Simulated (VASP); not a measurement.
# TiRh (P4/mmm) in VASP: relaxation of cell and atoms with PBEsol

Aim: the relaxation of cell and atoms of TiRh with PBEsol.

Program: VASP 6.6.1. These are calculated values, not measurements. Logs are shortened: lines on timing, memory, paths and dates and some standing lists are left out, and cuts for length are marked.

## 1. The cell of the first run

The structure is tetragonal, space group P4/mmm (No. 123). The conventional cell has a = 2.988 Å, b = 2.988 Å, c = 3.350 Å, α = 90.00°, β = 90.00°, γ = 90.00°. Ti (site symmetry 4/mmm) has 8 Rh at 2.70 Å and 6 Ti at 2.99 to 3.35 Å within 3.6 Å. Rh (site symmetry 4/mmm) has 8 Ti at 2.70 Å and 6 Rh at 2.99 to 3.35 Å within 3.6 Å.

## 2. Relaxation of cell and atoms, PBEsol

Input file INCAR:

```
ALGO = Normal ; EDIFF = 1E-6
EDIFFG = -0.002 ; ENCUT = 600
GGA = PS ; IBRION = 2
ISIF = 3 ; ISMEAR = -1
LASPH = T ; LCHARG = F
LREAL = F ; LWAVE = F
NELM = 80 ; NSW = 100
PREC = Accurate ; SIGMA = 0.1
```

Input file KPOINTS:

```
k-points
0
Gamma
  16 16 14
```

Input file POSCAR:

```
TiRh
1.0
    2.9880000000      0.0000000000      0.0000000000
    0.0000000000      2.9880000000      0.0000000000
    0.0000000000      0.0000000000      3.3500000000
Ti Rh
1 1
Direct
    0.5000000000      0.5000000000      0.5000000000
    0.0000000000      0.0000000000      0.0000000000
```

Potentials or basis: VASP PAW PBE potentials, release 64 (Ti_sv, Rh_pv).

Launch:

```console
$ cat potpaw_PBE.64/Ti_sv/POTCAR potpaw_PBE.64/Rh_pv/POTCAR > POTCAR
$ mpirun -np 1 vasp_std > vasp.out
```

OUTCAR:

```text
EDIFF = 1E-6
   EDIFFG = -0.002
   ENCUT = 600
   GGA = PS
   IBRION = 2
   ISIF = 3
   ISMEAR = -1
   LASPH = T
   LREAL = F
   NELM = 80
   NSW = 100
   PREC = Accurate

 ion  position               nearest neighbor table
   1  0.500  0.500  0.500-   2 2.70   2 2.70   2 2.70   2 2.70   2 2.70   2 2.70   2 2.70   2 2.70

   2  0.000  0.000  0.000-   1 2.70   1 2.70   1 2.70   1 2.70   1 2.70   1 2.70   1 2.70   1 2.70

  LATTYP: Found a simple tetragonal cell.
 ALAT       =     2.9880000000
 C/A-ratio  =     1.1211512718

  Lattice vectors:

 A1 = (   2.9880000000,   0.0000000000,   0.0000000000)
 A2 = (   0.0000000000,   2.9880000000,   0.0000000000)
 A3 = (   0.0000000000,   0.0000000000,   3.3500000000)

Analysis of symmetry for initial positions (statically):
=====================================================================
 Subroutine PRICEL returns:
 Original cell was already a primitive cell.

 Routine SETGRP: Setting up the symmetry group for a
 simple tetragonal supercell.

 Subroutine GETGRP returns: Found 16 space group operations
 (whereof 16 operations were pure point group operations)
 out of a pool of 16 trial point group operations.

The static configuration has the point symmetry D_4h.

Analysis of symmetry for dynamics (positions and initial velocities):
=====================================================================
 Subroutine PRICEL returns:
 Original cell was already a primitive cell.

 Routine SETGRP: Setting up the symmetry group for a
 simple tetragonal supercell.

 Subroutine GETGRP returns: Found 16 space group operations
 (whereof 16 operations were pure point group operations)
 out of a pool of 16 trial point group operations.

The dynamic configuration has the point symmetry D_4h.

 Subroutine INISYM returns: Found 16 space group operations
 (whereof 16 operations are pure point group operations),
 and found     1 'primitive' translations

----------------------------------------------------------------------------------------

                                     Primitive cell

  volume of cell :      29.9093

  direct lattice vectors                    reciprocal lattice vectors
     2.988000000  0.000000000  0.000000000     0.334672021  0.000000000  0.000000000
     0.000000000  2.988000000  0.000000000     0.000000000  0.334672021  0.000000000
     0.000000000  0.000000000  3.350000000     0.000000000  0.000000000  0.298507463

  length of vectors
     2.988000000  2.988000000  3.350000000     0.334672021  0.334672021  0.298507463

  position of ions in fractional coordinates (direct lattice)
     0.500000000  0.500000000  0.500000000
     0.000000000  0.000000000  0.000000000

  ion indices of the primitive-cell ions
   primitive index   ion index
                 1           1
                 2           2

----------------------------------------------------------------------------------------

 KPOINTS: k-points

Automatic generation of k-mesh.
 Grid dimensions read from file:
 generate k-points for:   16   16   14

 Generating k-lattice:

  Cartesian coordinates                     Fractional coordinates (reciprocal lattice)
     0.020917001  0.000000000  0.000000000     0.062500000  0.000000000  0.000000000
     0.000000000  0.020917001  0.000000000     0.000000000  0.062500000  0.000000000
     0.000000000  0.000000000  0.021321962     0.000000000  0.000000000  0.071428571

  Length of vectors
     0.020917001  0.020917001  0.021321962

  Shift w.r.t. Gamma in fractional coordinates (k-lattice)
     0.000000000  0.000000000  0.000000000

 Subroutine IBZKPT returns following result:
 ===========================================

 Found    360 irreducible k-points:

 Following reciprocal coordinates:
            Coordinates               Weight
  0.000000  0.000000  0.000000      1.000000
  0.062500  0.000000  0.000000      4.000000
  0.125000  0.000000  0.000000      4.000000
  0.187500  0.000000  0.000000      4.000000
  0.250000  0.000000  0.000000      4.000000
  0.312500  0.000000  0.000000      4.000000
[... 16 lines left out ...]
  0.437500  0.125000  0.000000      8.000000
  0.500000  0.125000  0.000000      4.000000
 [... further k-points ...]
   k-points           NKPTS =    360   k-points in BZ     NKDIM =    360   number of bands    NBANDS=     17
   number of dos      NEDOS =    301   number of ions     NIONS =      2
   total plane-waves  NPLWV =  16128
   dimension x,y,z NGX =    24 NGY =   24 NGZ =   28
   dimension x,y,z NGXF=    48 NGYF=   48 NGZF=   56
   ions per type =               1   1
   NGX,Y,Z   is equivalent  to a cutoff of  13.35, 13.35, 13.90 a.u.
   NGXF,Y,Z  is equivalent  to a cutoff of  26.71, 26.71, 27.79 a.u.
 SYSTEM =  unknown system
   PREC   = accura    normal or accurate (medium, high low for compatibility)
   ISTART =      0    job   : 0-new  1-cont  2-samecut
   ICHARG =      2    charge: 1-file 2-atom 10-const
   ISPIN  =      1    spin polarized calculation?
   LNONCOLLINEAR =      F non collinear calculations
   LSORBIT =      F    spin-orbit coupling
   LASPH  =      T    aspherical Exc in radial PAW
   ENCUT  =  600.0 eV  44.10 Ry    6.64 a.u.   5.97  5.97  6.69*2*pi/ulx,y,z
   NELM   =     80;   NELMIN=  2; NELMDL= -5     # of ELM steps
   EDIFF  = 0.1E-05   stopping-criterion for ELM
   LREAL  =      F    real-space projection
   EDIFFG = -.2E-02   stopping-criterion for IOM
   NSW    =    100    number of steps for IOM
   IBRION =      2    ionic relax: 0-MD 1-quasi-New 2-CG
   NFREE  =      1    steps in history (QN), initial steepest desc. (CG)
   ISIF   =      3    stress and relaxation
   ISYM   =      2    0-nonsym 1-usesym 2-fastsym
   POTIM  = 0.5000    time-step for ionic-motion
   TEBEG  =    0.0;   TEEND  =   0.0 temperature during run
   PSTRESS=    0.0 pullay stress
   NELECT =      27.0000    total number of electrons
   NUPDOWN=      -1.0000    fix difference up-down
   EMIN   =  10.00;   EMAX   =-10.00  energy-range for DOS
   EFERMI =   0.00;   METHOD = LEGACY
   ISMEAR =    -1;   SIGMA  =   0.10  broadening in eV -4-tet -1-fermi 0-gaus
   EFERMI_NEDOS =   21; number of points for ismear=-14 and -15
   IALGO  =     38    algorithm
   IMIX   =      4    mixing-type and parameters
     AMIX     =   0.40;   BMIX     =  1.00
     AMIX_MAG =   1.60;   BMIX_MAG =  1.00
  volume/ion in A,a.u.               =      14.95       100.92
  Fermi-wavevector in a.u.,A,eV,Ry     =   1.582198  2.989920 34.060139  2.503350
  Thomas-Fermi vector in A             =   2.682157
   LORBIT       =      0    0 simple, 1 ext, 2 COOP (PROOUT), +10 PAW based schemes
   GGA     = PS    functional components
   LHFCALC =     F    Hartree Fock is set to
   AEXX    =    0.0000 exact exchange contribution
   IVDW    =     0    specifies the selected vdW correction
   LEPSILON=     F    determine dielectric tensor
   LRPA    =     F    only Hartree local field effects (RPA)
 conjugate gradient relaxation of ions
 non-spin polarized calculation
  energy-cutoff  :      600.00
  volume of cell :       29.91
 maximum number of plane-waves:      1022
 NGX is ok and might be reduce to    24
   NGX = 11   NGY = 11   NGZ = 13

--------------------------------------- Ionic step        1  -------------------------------------------

 number of electron      26.9999994 magnetization

 Free energy of the ion-electron system (eV)
  ---------------------------------------------------
  ext. energy  EPLUGINS =         0.00000000
  ---------------------------------------------------
  free energy    TOTEN  =       -17.98011207 eV

  energy without entropy =      -17.89964405  energy(sigma->0) =      -17.93987806

------------------------ aborting loop because EDIFF is reached ----------------------------------------

  FORCE on cell =-STRESS in cart. coord.  units (eV):
  Direction    XX          YY          ZZ          XY          YZ          ZX
  --------------------------------------------------------------------------------------
  -------------------------------------------------------------------------------------
  Total       -1.3527662     -1.3527662     -1.0275759      0.0000000      0.0000000      0.0000000
  in kB      -72.4648401    -72.4648401    -55.0450779      0.0000000      0.0000000      0.0000000
  external PRESSURE =     -66.6582527 kB  Pullay stress =       0.0000000 kB
[... 89 lines left out ...]
  FREE ENERGIE OF THE ION-ELECTRON SYSTEM (eV)
  ---------------------------------------------------
  free  energy   TOTEN  =       -18.0026634133 eV

  energy  without entropy=      -17.9253465046  energy(sigma->0) =      -17.96400496

[... ionic steps 4 to 18 ...]

--------------------------------------- Ionic step       19  -------------------------------------------

 number of electron      27.0000007 magnetization

------------------------ aborting loop because EDIFF is reached ----------------------------------------

  FORCE on cell =-STRESS in cart. coord.  units (eV):
  Direction    XX          YY          ZZ          XY          YZ          ZX
  --------------------------------------------------------------------------------------
  -------------------------------------------------------------------------------------
  Total       -0.0084350     -0.0084350      0.0162608      0.0000000      0.0000000     -0.0000000
  in kB       -0.4681021     -0.4681021      0.9023985      0.0000000      0.0000000     -0.0000000
  external PRESSURE =      -0.0112686 kB  Pullay stress =       0.0000000 kB
[... 57 lines left out ...]
  energy  without entropy=      -17.9298994393  energy(sigma->0) =      -17.96776316

--------------------------------------- Ionic step       21  -------------------------------------------

 number of electron      27.0000007 magnetization

 Free energy of the ion-electron system (eV)
  ---------------------------------------------------
  ext. energy  EPLUGINS =         0.00000000
  ---------------------------------------------------
  free energy    TOTEN  =       -18.00562711 eV

  energy without entropy =      -17.92989396  energy(sigma->0) =      -17.96776054

 E-fermi :  11.0204     XC(G=0): -13.2316

 val. band max:       11.0155136241   @ k =   0.4375   0.4375   0.5000
 cond. band min:      11.0204641792   @ k =   0.4375   0.0625   0.1429
 fundamental gap:      0.0049505551
 Fermi energy:        11.0204032845

 k-point     1 :       0.0000    0.0000    0.0000
  band No.  band energies     occupation
      1     -46.0856      2.00000
      2     -35.7143      2.00000
      3     -35.6509      2.00000
      4     -35.6509      2.00000
      5     -22.3801      2.00000
      6     -22.2443      2.00000
[... 9 lines left out ...]
     16      13.7526      0.00000
     17      13.8819      0.00000
[... 443 lines left out ...]
      1     -46.0438      2.00000
      2     -35.8097      2.00000
      3     -35.6910      2.00000
      4     -35.6597      2.00000
      5     -22.5992      2.00000
      6     -22.3603      2.00000
[... 9 lines left out ...]
     16      11.6849      0.00260
     17      12.7894      0.00000

 [... further k-points ...]
[... 5 lines left out ...]
  --------------------------------------------------------------------------------------
  -------------------------------------------------------------------------------------
  Total        0.0027899      0.0027899      0.0003156      0.0000000      0.0000000     -0.0000000
  in kB        0.1548170      0.1548170      0.0175115      0.0000000      0.0000000     -0.0000000
  external PRESSURE =       0.1090485 kB  Pullay stress =       0.0000000 kB
[... 17 lines left out ...]
  FREE ENERGIE OF THE ION-ELECTRON SYSTEM (eV)
  ---------------------------------------------------
  free  energy   TOTEN  =       -18.0056271126 eV

  energy  without entropy=      -17.9298939607  energy(sigma->0) =      -17.96776054

 reached required accuracy - stopping structural energy minimisation
```

Wall time 22 min (1 thread of Intel Xeon Platinum 8259CL at 2.50GHz (Skylake/Cascade Lake), shared host); peak memory 0.37 GiB.

Results:

```yaml
Free_energy: -18.0056 eV
Relaxed_volume: 14.44 Å³/atom
Relaxed_cell: a = 2.926 Å, b = 2.926 Å, c = 3.373 Å, α = 90.00°, β = 90.00°, γ = 90.00°
Space_group_after_relaxing_to_0.1_Å: P4/mmm (No. 123)
Energy_gained_by_relaxing: 12.8 meV/atom
Ionic_steps: 21
Pressure_after_relaxing: 0.0 GPa
Band_gap_on_the_k_mesh: zero (an odd number of electrons rules out a gap without spin polarisation)
```

Step by step:
```tsv
step	energy change (eV)	largest force (eV/Å)	pressure (GPa)	volume (Å³)
1	0.0000	0.0000	-6.67	29.91
2	0.0396	0.0000	13.44	27.30
3	-0.0226	0.0000	0.03	28.89
4	-0.0226	0.0000	0.14	28.87
5	-0.0240	0.0000	0.13	28.87
6	-0.0255	0.0000	0.12	28.86
7	-0.0255	0.0000	0.12	28.86
8	-0.0255	0.0000	0.13	28.85
9	-0.0255	0.0000	0.14	28.86
10	-0.0255	0.0000	-0.34	28.93
11	-0.0255	0.0000	-0.01	28.87
12	-0.0255	0.0000	-0.02	28.87
13	-0.0255	0.0000	0.04	28.86
14	-0.0255	0.0000	0.06	28.87
15	-0.0255	0.0000	0.04	28.87
16	-0.0255	0.0000	0.00	28.87
17	-0.0255	0.0000	-0.09	28.87
18	-0.0255	0.0000	0.03	28.87
19	-0.0255	0.0000	0.00	28.87
20	-0.0255	0.0000	0.03	28.87
21	-0.0255	0.0000	0.01	28.87
```

Final structure:
```cif
data_structure
_symmetry_space_group_name_H-M 'P 1'
_symmetry_Int_Tables_number 1
_cell_length_a 2.9258
_cell_length_b 2.9258
_cell_length_c 3.3727
_cell_angle_alpha 90.000
_cell_angle_beta 90.000
_cell_angle_gamma 90.000
_cell_volume 28.87
loop_
_atom_site_label
_atom_site_type_symbol
_atom_site_fract_x
_atom_site_fract_y
_atom_site_fract_z
_atom_site_occupancy
Ti1 Ti 0.50000 0.50000 0.50000 1
Rh1 Rh 0.00000 0.00000 0.00000 1
```

Caveat: the PAW data sets were made with another functional, which shifts forces and pressure a little.
